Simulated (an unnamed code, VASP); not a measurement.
**CdSe in two plane-wave programs**

Wanted: the spread between two codes on one cell, functional and k mesh. The cell is taken from a series of runs on this material, whose earlier steps may have relaxed, scaled, displaced or heated it; both programs get it as it stands.

Method: plane waves, with VASP 6.6.1 beside it; HF with an exact-exchange share of 1, in the unnamed code.

### Step 1. Set-up

It takes space group F-43m (No. 216, cubic). The conventional cell has a = 6.050 Å, b = 6.050 Å, c = 6.050 Å, α = 90.00°, β = 90.00°, γ = 90.00°. Cd has 4 Se at 2.62 Å nearest. Nearest to Se lie 4 Cd at 2.62 Å. Farther neighbours and most contacts between anions are not listed.

Structure file:

```xyz
2
Lattice="0.0000 3.0250 3.0250 3.0250 0.0000 3.0250 3.0250 3.0250 0.0000" Properties=species:S:1:pos:R:3 pbc="T T T"
Cd    0.0000    0.0000    0.0000
Se    4.5375    4.5375    4.5375
```

### Step 2. VASP: single point, HF with an exact-exchange share of 1

A single point takes one fixed geometry, so differences don't come from the geometry; what else differs is listed under the comparison.

Lines of VASP's logs that name or quote its potential files are left out.

The run reads the wave functions of an earlier VASP run, which isn't shown here.

File INCAR:

```
SYSTEM = CdSe
PREC = Accurate
ENCUT = 400
EDIFF = 1E-06
NELM = 100
ISMEAR = 0
SIGMA = 0.01
LREAL = .FALSE.
ALGO = Normal
LHFCALC = .TRUE.
AEXX = 1
GGA = PE
ALDAC = 0
AGGAC = 0
LASPH = .TRUE.
NBANDS = 15
PRECFOCK = Fast
LORBIT = 11
LWAVE = .FALSE.
LCHARG = .FALSE.
KPAR = 8
ISIF = 2
```

File POSCAR:

```
CdSe
1.0
    0.0000000000      3.0250000000      3.0250000000
    3.0250000000      0.0000000000      3.0250000000
    3.0250000000      3.0250000000      0.0000000000
Cd Se
1 1
Direct
    0.0000000000      0.0000000000      0.0000000000
    0.7500000000      0.7500000000      0.7500000000
```

File KPOINTS:

```
Automatic mesh
0
Gamma
4 4 4
0 0 0
```

The projector-augmented-wave data sets are Cd and Se (PBE family, release 64).

Launch:

```
$ mpirun -np 8 vasp_std
```

Numbers of over 12 decimals in the logs are rounded to 6 here.

The program printed:

```text
[banner, memory and clock lines left out]
running    8 mpi-ranks, on    1 nodes
 distrk:  each k-point on    1 cores,    8 groups
 distr:  one band on    1 cores,    1 groups

 POSCAR found type information on POSCAR CdSe
 POSCAR found :  2 types and       2 ions
|                                                                             |
|           W    W    AA    RRRRR   N    N  II  N    N   GGGG   !!!           |
|           W    W   A  A   R    R  NN   N  II  NN   N  G    G  !!!           |
|           W    W  A    A  R    R  N N  N  II  N N  N  G       !!!           |
|           W WW W  AAAAAA  RRRRR   N  N N  II  N  N N  G  GGG   !            |
|           WW  WW  A    A  R   R   N   NN  II  N   NN  G    G                |
|           W    W  A    A  R    R  N    N  II  N    N   GGGG   !!!           |
|                                                                             |
|     For optimal performance we recommend to set                             |
|       NCORE = 2 up to number-of-cores-per-socket                            |
|     NCORE specifies how many cores store one orbital (NPAR=cpu/NCORE).      |
|     This setting can greatly improve the performance of VASP for DFT.       |
|     The default, NCORE=1 might be grossly inefficient on modern             |
|     multi-core architectures or massively parallel machines. Do your        |
|     Unfortunately you need to use the default for GW and RPA                |
|     calculations (for HF NCORE is supported but not extensively tested      |
|     yet).                                                                   |
|                                                                             |

 LDA part: xc-table for (Slater+PW92), standard interpolation
 found WAVECAR, reading the header
 POSCAR, INCAR and KPOINTS ok, starting setup
 FFT: planning ... GRIDC
 FFT: planning ... GRID_SOFT
 FFT: planning ... GRID
 reading WAVECAR
 the WAVECAR file was read successfully
 initial charge from wavefunction
 entering main loop
       N       E                     dE             d eps       ncg     rms          rms(c)
DAV:   1    -0.114073097041E+02   -0.11407E+02   -0.46058E+00   240   0.219E+01    0.832E+00
DAV:   2    -0.117261420075E+02   -0.31883E+00   -0.70510E-01   268   0.694E+00    0.782E+00
DAV:   3    -0.117380378770E+02   -0.11896E-01   -0.71415E-02   261   0.226E+00    0.537E+00
DAV:   4    -0.117239620795E+02    0.14076E-01   -0.17378E-02   261   0.147E+00    0.320E+00
DAV:   5    -0.117160500095E+02    0.79121E-02   -0.55234E-03   254   0.827E-01    0.183E+00
DAV:   6    -0.117138128242E+02    0.22372E-02   -0.32395E-03   254   0.527E-01    0.103E+00
DAV:   7    -0.117137986994E+02    0.14125E-04   -0.18740E-03   247   0.322E-01    0.575E-01
DAV:   8    -0.117139918906E+02   -0.19319E-03   -0.68713E-04   261   0.172E-01    0.327E-01
DAV:   9    -0.117139829560E+02    0.89346E-05   -0.14917E-04   254   0.778E-02    0.192E-01
DAV:  10    -0.117139240865E+02    0.58869E-04   -0.57207E-05   247   0.476E-02    0.108E-01
DAV:  11    -0.117139037649E+02    0.20322E-04   -0.55334E-05   240   0.429E-02    0.658E-02
DAV:  12    -0.117139074495E+02   -0.36846E-05   -0.33578E-05   240   0.332E-02    0.446E-02
DAV:  13    -0.117139116877E+02   -0.42382E-05   -0.10764E-05   247   0.197E-02    0.325E-02
DAV:  14    -0.117139120339E+02   -0.34621E-06   -0.14549E-06   193   0.898E-03
   1 F= -.11713912E+02 E0= -.11713912E+02  d E =-.172652E-11
```

OUTCAR, selected parts (step 2):

```text
ion  position               nearest neighbor table
   1  0.000  0.000  0.000-   2 2.62   2 2.62   2 2.62   2 2.62
   2  0.750  0.750  0.750-   1 2.62   1 2.62   1 2.62   1 2.62

  LATTYP: Found a face centered cubic cell.
 ALAT       =     6.0500000000

 Subroutine GETGRP returns: Found 24 space group operations
 (whereof 24 operations were pure point group operations)

The static configuration has the point symmetry T_d .

 Found      8 irreducible k-points:

   k-points           NKPTS =      8   k-points in BZ     NKDIM =     64   number of bands    NBANDS=     15

   dimension x,y,z NGX =    28 NGY =   28 NGZ =   28
   dimension x,y,z NGXF=    56 NGYF=   56 NGZF=   56

   ENCUT  =  400.0 eV  29.40 Ry    5.42 a.u.   6.98  6.98  6.98*2*pi/ulx,y,z

   NELECT =      18.0000    total number of electrons

 k-points in reciprocal lattice and weights: Automatic mesh
   0.00000000  0.00000000  0.00000000       0.016
   0.25000000  0.00000000  0.00000000       0.125
   0.50000000  0.00000000  0.00000000       0.062
   0.25000000  0.25000000  0.00000000       0.094
   0.50000000  0.25000000  0.00000000       0.375
  -0.25000000  0.25000000  0.00000000       0.188
   0.50000000  0.50000000  0.00000000       0.047
  -0.25000000  0.50000000  0.25000000       0.094

  exchange ACFDT corr.  =         0.00000000  see jH, gK, PRB 81, 115126

 average (electrostatic) potential at core
       1 -11.2492       2 -38.6357

 E-fermi :  -1.6830

 k-point     1 :       0.0000    0.0000    0.0000
  band No.  band energies     occupation
    ...
      5     -13.9637      2.00000
      6     -13.9637      2.00000
      7      -1.7264      2.00000
      8      -1.7264      2.00000
      9      -1.7264      2.00000
     10       6.1510      0.00000
     11      11.7465      0.00000
     12      11.7465      0.00000
     13      11.7465      0.00000
     14      16.3824      0.00000
    ...

 k-point     2 :       0.2500    0.0000    0.0000
  band No.  band energies     occupation
    ...
      5     -13.9645      2.00000
      6     -13.9645      2.00000
      7      -4.8533      2.00000
      8      -2.2286      2.00000
      9      -2.2286      2.00000
     10       7.9293      0.00000
     11      11.7357      0.00000
     12      12.3459      0.00000
     13      12.3459      0.00000
     14      16.0413      0.00000
    ...

 k-point     3 :       0.5000    0.0000    0.0000
  band No.  band energies     occupation
    ...
      5     -13.9507      2.00000
      6     -13.4913      2.00000
      7      -7.2988      2.00000
      8      -2.6805      2.00000
      9      -2.6805      2.00000
     10       8.0508      0.00000
     11      12.1135      0.00000
     12      12.1135      0.00000
     13      13.1723      0.00000
     14      16.4464      0.00000
    ...

  Total        2.2145347      2.2145347      2.2145347     -0.0000000     -0.0000000      0.0000000
  in kB       64.0895085     64.0895085     64.0895085     -0.0000000     -0.0000000      0.0000000
  external PRESSURE =      64.0895085 kB  Pullay stress =       0.0000000 kB

  energy-cutoff  :      400.00
  volume of cell :       55.36
      direct lattice vectors                 reciprocal lattice vectors
     0.000000000  3.025000000  3.025000000    -0.165289256  0.165289256  0.165289256
     3.025000000  0.000000000  3.025000000     0.165289256 -0.165289256  0.165289256
     3.025000000  3.025000000  0.000000000     0.165289256  0.165289256 -0.165289256

 POSITION                                       TOTAL-FORCE (eV/Angst)
 -----------------------------------------------------------------------------------
      0.00000      0.00000      0.00000        -0.000000     -0.000000     -0.000000
      4.53750      4.53750      4.53750         0.000000      0.000000      0.000000
 -----------------------------------------------------------------------------------
    total drift:                               -0.000002     -0.000021     -0.000008

  FREE ENERGIE OF THE ION-ELECTRON SYSTEM (eV)
  ---------------------------------------------------
  free  energy   TOTEN  =       -11.7139120339 eV

  energy  without entropy=      -11.7139120339  energy(sigma->0) =      -11.71391203

 total charge
# of ion       s       p       d       tot
------------------------------------------
    1        0.356   0.307   9.694  10.357
    2        1.478   2.645   0.017   4.140
--------------------------------------------------
tot          1.834   2.951   9.712  14.497

[... 3 further parts left out ...]
```

The run ends at a pressure of 6.41 GPa.

[end of part 1 of 2]

[Lines on the potential files, build, host, timing and source positions are cut from VASP's logs without a mark.]

[Logs are printed without paths, hosts, clocks, repeated set-up lines and the standing remarks that a program may print on its own settings, such as how far it seeks lower states.]

[Hosts, paths, dates, database ids (printed as entryN), source tags and the programs' standing remarks are cut or masked in the printed files.]

[VASP runs that did not converge can be left out without a line of their own.]
